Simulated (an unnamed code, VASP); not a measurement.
# Cross-check of Li5SbO5 (C2/m) between VASP and the unnamed code, part 2 of 2

Aim: how closely do two programs agree when they are given the same cell, functional and k mesh? The cell is taken from a series of runs on this material, whose earlier steps may have relaxed, scaled, displaced or heated it; both programs get it as it stands.

VASP 6.6.1 and the unnamed code.

So far. Step 2 (VASP: single point, HSE06): The run ends at a pressure of -2.90 GPa, with forces up to 0.45 eV/Å.

## (3) the unnamed code: single point, HSE06

Level of this step: the unnamed code beside VASP: Kohn-Sham DFT, plane waves, HSE06 (unnamed code).

The unnamed code runs on its PAW soft_1 files.

The same cell, functional, mesh and smearing now go to the unnamed code.

File input.yaml:

```yaml
crystal:
  lattice:
    - [4.8348778764, -2.0140530815, -0.0021526839]
    - [4.8348778764, 2.0140530815, -0.0021526839]
    - [-1.8804084835, 0.0, 5.4856490171]
  atoms:
    - { symbol: Li, position: [0.2883091681, 0.2883091681, 0.6570909139] }
    - { symbol: Li, position: [0.0, 0.0, 0.5] }
    - { symbol: Li, position: [0.6885690503, 0.6885690503, 0.8600242792] }
    - { symbol: Li, position: [0.3114309497, 0.3114309497, 0.1399757208] }
    - { symbol: Li, position: [0.7116908319, 0.7116908319, 0.3429090861] }
    - { symbol: Sb, position: [0.0, 0.0, 0.0] }
    - { symbol: O, position: [0.1450620366, 0.1450620366, 0.8258356072] }
    - { symbol: O, position: [0.5, 0.5, 0.0] }
    - { symbol: O, position: [0.8420899785, 0.8420899785, 0.6814697858] }
    - { symbol: O, position: [0.1579100215, 0.1579100215, 0.3185302142] }
    - { symbol: O, position: [0.8549379634, 0.8549379634, 0.1741643928] }
basis:
  ecutwfc: 420
  xc_grid: 2
hamiltonian:
  xc: hse06
  pseudopotentials: { kind: paw, paw: { folder: soft_1 } }
kpoints:
  mp_grid: { grid: [5, 5, 4] }
scf:
  occupations: { method: fermi_dirac, width: 0.01 }
  max_iter: 150
output:
  forces: true
  stress: true
checkpoint:
  write: "../hse06.run"
  compress: false
  write_wavefunctions: false
  write_every: 100000
```

On the command line:

```console
$ dft run input.yaml --threads 4 --pin off --max-ram 15073MiB --backend cpu --events-out ev --progress --plain --runs-dir out
```

Numbers of over 12 decimals in the logs are rounded to 6 here.

The program printed:

```text
Warning: output.stress: scf.convergence.dr2_threshold = 1e-7 eV (the SCF's general default) is looser than the 1.1e-9 eV advised for a printed stress (1e-10 eV for each atom of the cell: 11). What an SCF threshold leaves in a stress goes as its square root, and in the free energy as the threshold itself, and one threshold admits the most on a small cell: [figures from the program's tests cut] Set scf.convergence.dr2_threshold to 1.1e-9 eV or tighter. The threshold is an SCF's pass mark: one that does not reach it within its budget of iterations ends unconverged, or closes short of it on a stop that the run arms, and scf.convergence.dr2_threshold's page says what that costs each kind of run
Warning: output.stress: scf.exx.energy_threshold = 1e-6 eV is looser than the 1.1e-7 eV advised for a stress under a hybrid functional (1e-8 eV for each atom of the cell: 11). Every SCF of the exchange loop can meet its threshold on dr2 while the loop round them stops early: no threshold on dr2 bounds what that leaves in the stress. Set scf.exx.energy_threshold to 1.1e-7 eV or tighter. The threshold is the loop's pass mark: a loop that does not reach it within its budget of cycles ends unconverged, and scf.exx.energy_threshold's page has the law
Engine: dft, aarch64-unknown-linux-gnu
Pseudopotentials: kind: paw
Pseudopotential: Li, paw, valence charge 3, recommended cutoff 420 eV (normal), soft_1/Li.paw
Pseudopotential: Sb, paw, valence charge 15, recommended cutoff 420 eV (normal), soft_1/Sb.paw
Pseudopotential: O, paw, valence charge 6, recommended cutoff 420 eV (normal), soft_1/O.paw
Functional definition: HSE06
  parameter a = 0.25
  parameter omega = 0.11/bohr
  exchange = pbe_x - a*pbe_x_sr(omega) + a*exact_x_sr(omega)
  correlation = pbe_c
Crystal: 11 atoms, lattice volume = 106.819 Å³
Basis set: ecut = 420 eV, 2093 PW (Γ), exchange–correlation on 72×72×80 points (8 copies of the dense FFT grid, shifted against one another)
Bands: 41, of which v1, the nominal top of the filled ones, is band 30 counted from 1 (29 counted from 0)
Symmetry: 4 space group operations
Space group: C2/m (ITA 12), of the structure as read, at distance tolerance 4.7e-5 Å
k-points: 33 of 100
Non-local potential: Li, projectors of the file, l = 0: 3, l = 1: 2, l = 2: 1
Non-local potential: Sb, projectors of the file, l = 0: 2, l = 1: 2, l = 2: 2, l = 3: 1
Non-local potential: O, projectors of the file, l = 0: 2, l = 1: 2, l = 2: 1
PAW form: soft (Blöchl's): semilocal exchange-correlation on the pseudo side does not see the compensation charge
PAW frozen core: Sb, regenerated for the run's functional, and the local potential with it (the file was generated under x = pbe(κ = 0.804, μ = 0.219515), c = pbe(β = 0.066725))
PAW frozen core: O, regenerated for the run's functional, and the local potential with it (the file was generated under x = pbe(κ = 0.804, μ = 0.219515), c = pbe(β = 0.066725))
PAW one-centre angular grid: Li, 110 points (default); XC on 160 Gauss nodes
PAW one-centre angular grid: Sb, 590 points (default); XC on 64 Gauss nodes
PAW one-centre angular grid: O, 110 points (default); XC on 96 Gauss nodes
Initial density: superposition of atomic densities (chi_scale 0.1, normalization cell, long waves kept (reshape's long-wave potential 0.03 eV rms))
Initial wavefunctions: pseudopotential atomic-orbital guess
Functional: x = pbe(κ = 0.804, μ = 0.219515), c = pbe(β = 0.066725), warm-up for x = pbe(κ = 0.804, μ = 0.219515) + 0.25 (exact − pbe) at short range (hse, ω = 0.207870 Å⁻¹), c = pbe(β = 0.066725); HSE06 as pw.x's `hse` composes it (authors' and Libxc's form: `xc: wpbeh`)
SCF iter   1: F=—  HF=-10355.047146 eV  |F-HF|=—  |Δ(HF+E_count)|=         —  Δρ=7.60e-2  dr2=6.73e0  ethr=1.00e-1  ⟨swp⟩=6.7  Hψ=4488  notcnv=0
preconditioner: auto → none  [insulator: Δε(μ)=3.256 eV  Ē_g=15.438 eV  σ=0.010 eV  W_gap=1.00  n_scr=24 (ndim 8)  ℏωp=22.7 eV  f_vac=0.000  D(μ)=0.00/eV (n_scr^D=0)]
SCF iter   2: F=—  HF=-10353.362699 eV  |F-HF|=—  |Δ(HF+E_count)|=    1.68e0  Δρ=3.15e-2  dr2=9.08e-1  ethr=1.12e-2  ⟨swp⟩=4.5  Hψ=3173  notcnv=0  defer=4
iter 3 solved again at ethr=9.33e-5 eV; its pass at ethr=1.51e-3 eV (dr2=5.60e-2 eV) is discarded
SCF iter   3: F=—  HF=-10353.333033 eV  |F-HF|=—  |Δ(HF+E_count)|=   2.97e-2  Δρ=8.05e-3  dr2=5.53e-2  ethr=9.33e-5  ⟨swp⟩=3.9  Hψ=6637  notcnv=0  defer=10
SCF iter   4: F=—  HF=-10353.352724 eV  |F-HF|=—  |Δ(HF+E_count)|=   1.97e-2  Δρ=9.16e-3  dr2=7.83e-2  ethr=9.22e-5  ⟨swp⟩=5.3  Hψ=4071  notcnv=0  defer=4
SCF iter   5: F=—  HF=-10353.335097 eV  |F-HF|=—  |Δ(HF+E_count)|=   1.76e-2  Δρ=1.19e-3  dr2=1.08e-3  ethr=9.22e-5  ⟨swp⟩=4.8  Hψ=3580  notcnv=0  defer=5
SCF iter   6: F=-10353.335220 eV  HF=-10353.335173 eV  |F-HF|=4.66e-5  |Δ(HF+E_count)|=   7.62e-5  Δρ=3.92e-4  dr2=9.88e-5  ethr=1.80e-6  ⟨swp⟩=4.5  Hψ=3569  notcnv=0  defer=13
SCF 1 stopped early in 6 iterations: F = -10353.335220 eV  dr2 = 9.88e-5
  greatest PAW one-centre occupation: 1.000 electrons in one spin orbital (limit 2), on the Li atom at site 1 (counted from 0), in its partial waves of l = 0
Initial density: handed on by an earlier stage of this run
Initial wavefunctions: those handed on with the density
[...]
SCF iter   7: F=-10357.061268 eV  HF=-10357.061269 eV  |F-HF|=8.85e-7  |Δ(HF+E_count)|=   2.51e-6  Δρ=1.67e-5  dr2=2.08e-6  ethr=1.54e-8  ⟨swp⟩=3.0  Hψ=2826  notcnv=0  defer=1
SCF 2 stopped early in 7 iterations: F = -10357.061268 eV  dr2 = 2.08e-6
  Residual-converged pass: ⟨swp⟩=4.0  Hψ=3457  notcnv=0  max |occ|·‖R‖ = 6.5e-6 eV (tolerance 6.7e-6 eV)  dr2=2.07e-6  dr2_onsite=2.12e-8  max |Δocc| = 0.0e0
hybrid outer 1: dexx = +2.222e-2 eV, tail = 6.68e-5 eV
Exchange kernel: α = 0.2500, screened, ω = 0.2079 Å⁻¹, Wigner–Seitz truncation, v(0) = 1046.3281 eV·Å³, q-mesh 5×5×4, nearest image of the exchange supercell L = 20.14 Å, pair-density grid 24×24×27, without the augmentation charges, whose exchange is taken in its separable form by FFT convolution over the k-point mesh (sized by the pseudopotential files, 25×36×40 at the most), smooth part of the exact exchange by density-matrix convolution
Frozen-core exchange: fock
SCF iter   1: F=—  HF=-10357.061339 eV  |F-HF|=—  |Δ(HF+E_count)|=         —  Δρ=6.00e-5  dr2=3.97e-6  ethr=5.56e-7  ⟨swp⟩=6.5  Hψ=3189  notcnv=0
preconditioner: auto → none  [insulator: Δε(μ)=4.868 eV  Ē_g=17.522 eV  σ=0.010 eV  W_gap=1.00  n_scr=24 (ndim 8)  ℏωp=22.7 eV  f_vac=0.096  D(μ)=0.00/eV (n_scr^D=0)]
SCF iter   2: F=—  HF=-10357.061339 eV  |F-HF|=—  |Δ(HF+E_count)|=   6.03e-7  Δρ=2.07e-5  dr2=2.86e-7  ethr=4.59e-9  ⟨swp⟩=4.0  Hψ=3601  notcnv=0
SCF iter   3: F=—  HF=-10357.061340 eV  |F-HF|=—  |Δ(HF+E_count)|=   4.26e-7  Δρ=6.30e-6  dr2=3.85e-8  ethr=3.39e-10  ⟨swp⟩=4.7  Hψ=3477  notcnv=0  defer=11
SCF iter   4: F=—  HF=-10357.061340 eV  |F-HF|=—  |Δ(HF+E_count)|=   2.36e-9  Δρ=3.46e-6  dr2=7.71e-9  ethr=4.51e-11  ⟨swp⟩=3.5  Hψ=3142  notcnv=0  defer=7
SCF iter   5: F=-10357.061340 eV  HF=-10357.061340 eV  |F-HF|=4.35e-9  |Δ(HF+E_count)|=   7.73e-9  Δρ=2.58e-6  dr2=4.77e-9  ethr=1.03e-11  ⟨swp⟩=5.0  Hψ=3074  notcnv=0  defer=27
SCF 3 converged in 5 iterations: F = -10357.061340 eV  dr2 = 4.77e-9
  Residual-converged pass: ⟨swp⟩=3.0  Hψ=3117  notcnv=0  max |occ|·‖R‖ = 1.0e-6 eV (tolerance 1.0e-6 eV)  dr2=4.81e-9  dr2_onsite=3.87e-10  max |Δocc| = 0.0e0
hybrid outer 2: dexx = +4.895e-7 eV, tail = 2.37e-8 eV, Δε = 3.92e-3 eV (about 1.06e-4 eV left of the loop's levels), ΔF = 1.25e-2 eV/Å (tail 1.24e-3)
Exchange kernel: α = 0.2500, screened, ω = 0.2079 Å⁻¹, Wigner–Seitz truncation, v(0) = 1046.3281 eV·Å³, q-mesh 5×5×4, nearest image of the exchange supercell L = 20.14 Å, pair-density grid 24×24×27, without the augmentation charges, whose exchange is taken in its separable form by FFT convolution over the k-point mesh (sized by the pseudopotential files, 25×36×40 at the most), smooth part of the exact exchange by density-matrix convolution
Frozen-core exchange: fock
SCF iter   1: F=—  HF=-10357.061340 eV  |F-HF|=—  |Δ(HF+E_count)|=         —  Δρ=4.22e-6  dr2=1.06e-8  ethr=1.98e-10  ⟨swp⟩=8.8  Hψ=3561  notcnv=0
preconditioner: auto → none  [insulator: Δε(μ)=4.868 eV  Ē_g=17.521 eV  σ=0.010 eV  W_gap=1.00  n_scr=24 (ndim 8)  ℏωp=22.7 eV  f_vac=0.096  D(μ)=0.00/eV (n_scr^D=0)]
SCF iter   2: F=-10357.061340 eV  HF=-10357.061340 eV  |F-HF|=1.75e-10  |Δ(HF+E_count)|=   3.29e-9  Δρ=8.50e-7  dr2=5.60e-10  ethr=1.72e-11  ⟨swp⟩=3.0  Hψ=2892  notcnv=0
SCF 4 converged in 2 iterations: F = -10357.061340 eV  dr2 = 5.60e-10
  Residual-converged pass: ⟨swp⟩=3.0  Hψ=3167  notcnv=0  max |occ|·‖R‖ = 7.6e-7 eV (tolerance 8.1e-7 eV)  dr2=5.67e-10  dr2_onsite=3.91e-11  max |Δocc| = 0.0e0
hybrid outer 3: dexx = +4.096e-10 eV, tail = 1.20e-9 eV, Δε = 6.11e-5 eV (about 2.09e-5 eV left of the loop's levels), ΔF = 3.44e-5 eV/Å (tail 1.70e-4)
hybrid SCF converged: 3 outer / 14 inner (+6 warm-up), last move |dexx| = 4.10e-10 eV, tail = 1.20e-9 eV
Stability not checked: this state was not tested for a lower state beside it, because the functional holds exact exchange (a hybrid, or Hartree-Fock), whose exchange loop this test does not read (fock_operator; see scf.lower_state_search)
Free energy (F): -10357.061340 eV
Frozen-core exchange: fock
Harris-Foulkes:  -10357.061340 eV  (|F-HF|=1.75e-10)
Internal energy: -10357.061340 eV  (E = F + TS)
E sigma→0 (E₀):  -10357.061340 eV
Fermi energy:    6.372587 eV
--- Per-component energies (eV) ---
  E_band       = -766.044519
  E_kinetic    = 1106.731869
  E_local      = -4532.279244  (includes V_loc(G=0)·N_el)
  E_nonlocal   = 552.181016
  E_hartree    = 1764.169307
  E_xc         = -407.964188
  E_vxc        = -489.181970  (∫ρ·V_xc dr)
  E_exx        = -196.997129  (= α·E_x^exact, valence–valence)
  E_paw        = -5391.773003  (= ΣΔE_a)
  E_vpaw       = -537.845442  (= ΣTr[D̂ρ^β])
  E_aug_tail   = 0.005266  (compensation charges beyond the density's cutoff)
  E_ewald      = -3251.027254
  E_core_change = -0.107982  (= ΣΔE_core)
  E_smearing   = -0.000000  (= −TS)
  E_closure    = 0.000001  (closes the sum)
  Σ components = -10357.061340   (vs F -10357.061340, Δ=0.00e0)
--- Forces (eV/Å), atoms counted from 1 ---
  atom   1  Li    -0.05401734    -0.00000000    -0.01791854
  atom   2  Li    -0.00000000     0.00000000     0.00000000
  atom   3  Li     0.04776661     0.00000000     0.02545673
  atom   4  Li    -0.04776661    -0.00000000    -0.02545673
  atom   5  Li     0.05401734     0.00000000     0.01791854
  atom   6  Sb     0.00000000     0.00000000    -0.00000000
  atom   7  O     -0.35858013     0.00000000     0.17542939
  atom   8  O      0.00000000     0.00000000    -0.00000000
  atom   9  O      0.19582438     0.00000000     0.37009146
  atom  10  O     -0.19582438    -0.00000000    -0.37009146
  atom  11  O      0.35858013    -0.00000000    -0.17542939
  max |Σ_I F_I| component: 1.11e-16 eV/Å
--- Stress (GPa, compression-positive) ---
       -2.141691       0.000000      -0.062178
        0.000000      -2.076436      -0.000000
       -0.062161      -0.000000      -2.323496
  P = ⅓ Tr σ = -2.1805 GPa (-21.805 kbar)
--- Band table (eV; the first three rows and the last of 33) ---
  k-point 0: bands = [... 26 lower, 3.1967, 3.1996, 3.3149, 3.6111, 8.8018]
  k-point 1: bands = [... 26 lower, 2.8933, 3.1309, 3.3489, 3.5052, 9.3325]
  k-point 2: bands = [... 26 lower, 2.8681, 3.0704, 3.4267, 3.4424, 9.9735]
  k-point 32: bands = [... 26 lower, 2.7933, 3.0875, 3.2556, 3.2703, 10.2782]
  guard bands above this table: 10 of the run's 41 bands. The solve was not asked for them (output.publish_guard_bands: true or output.eigenvalues: true publishes all)
```

It took 68 s on 4 threads of Arm Neoverse V1, shared host; peak memory 3.4 GiB.

Reading the cycles: dr2 is the Hartree energy of the density residual (eV), the measure of convergence; HF is the Harris–Foulkes estimate of the energy, which meets the free energy F at convergence.

The run ends at a pressure of -2.18 GPa, with forces up to 0.42 eV/Å.

## (4) Differences

Known differences besides the potentials themselves: exact exchange at q = 0 is treated differently, which shows on coarse meshes; VASP keeps PBE cores, the unnamed code makes them for the functional; the data sets hold 60 valence electrons in the unnamed code (on its PAW soft_1 files) and 50 in VASP; the cutoff is 420 eV in the unnamed code and 650 eV in VASP; VASP takes a coarser grid for exact exchange (PRECFOCK = Fast). Total energies have different zeros and are not compared.

Both answers:

| quantity | unnamed code | VASP | difference |
| --- | --- | --- | --- |
| pressure (GPa) | -2.18 | -2.90 | +0.72 |
| gap on the k mesh (eV) | 4.868 | 4.803 | +0.065 |

Forces on 7 of the 11 atoms, those with the largest forces and the largest differences (eV/Å; atoms numbered as in POSCAR):

| atom | unnamed code x, y, z | VASP x, y, z |
| --- | --- | --- |
| Li1 | -0.054, 0.000, -0.018 | -0.038, 0.000, -0.011 |
| Li4 | -0.048, 0.000, -0.025 | -0.036, 0.000, -0.021 |
| Li5 | 0.054, 0.000, 0.018 | 0.038, 0.000, 0.011 |
| O7 | -0.359, 0.000, 0.175 | -0.386, 0.000, 0.196 |
| O9 | 0.196, 0.000, 0.370 | 0.209, 0.000, 0.394 |
| O10 | -0.196, 0.000, -0.370 | -0.209, 0.000, -0.394 |
| O11 | 0.359, 0.000, -0.175 | 0.386, 0.000, -0.196 |

The forces differ by 12 meV/Å r.m.s., which is 7.8 % of the r.m.s. force of 0.154 eV/Å (both taken over all components). A gap on the mesh is an upper bound, since the band edges may lie between its points.

## (5) Outcome

```
r.m.s. force difference (single point, HSE06)         : 12 meV/Å
difference in pressure (single point, HSE06)          : 0.72 GPa
difference in gap on the k mesh (single point, HSE06) : 0.065 eV
```

**Reading.** The r.m.s. force difference is 12 meV/Å (single point, HSE06), at about the 12 meV/Å picked in this series as the mark of a large difference. The data sets hold unlike numbers of valence electrons (60 in the unnamed code and 50 in VASP), so part of the differences may come from the potentials. What causes the difference of the single point, HSE06 pair stays open here. How closely two codes agree says nothing of how well the functional describes the real material.

[Lines on the potential files, build, host, timing and source positions are cut from VASP's logs without a mark.]

[Logs are printed without paths, hosts, clocks, repeated set-up lines and the standing remarks that a program may print on its own settings, such as how far it seeks lower states.]

[Hosts, paths, dates, database ids (printed as entryN), source tags and the programs' standing remarks are cut or masked in the printed files.]

[VASP runs that did not converge can be left out without a line of their own.]
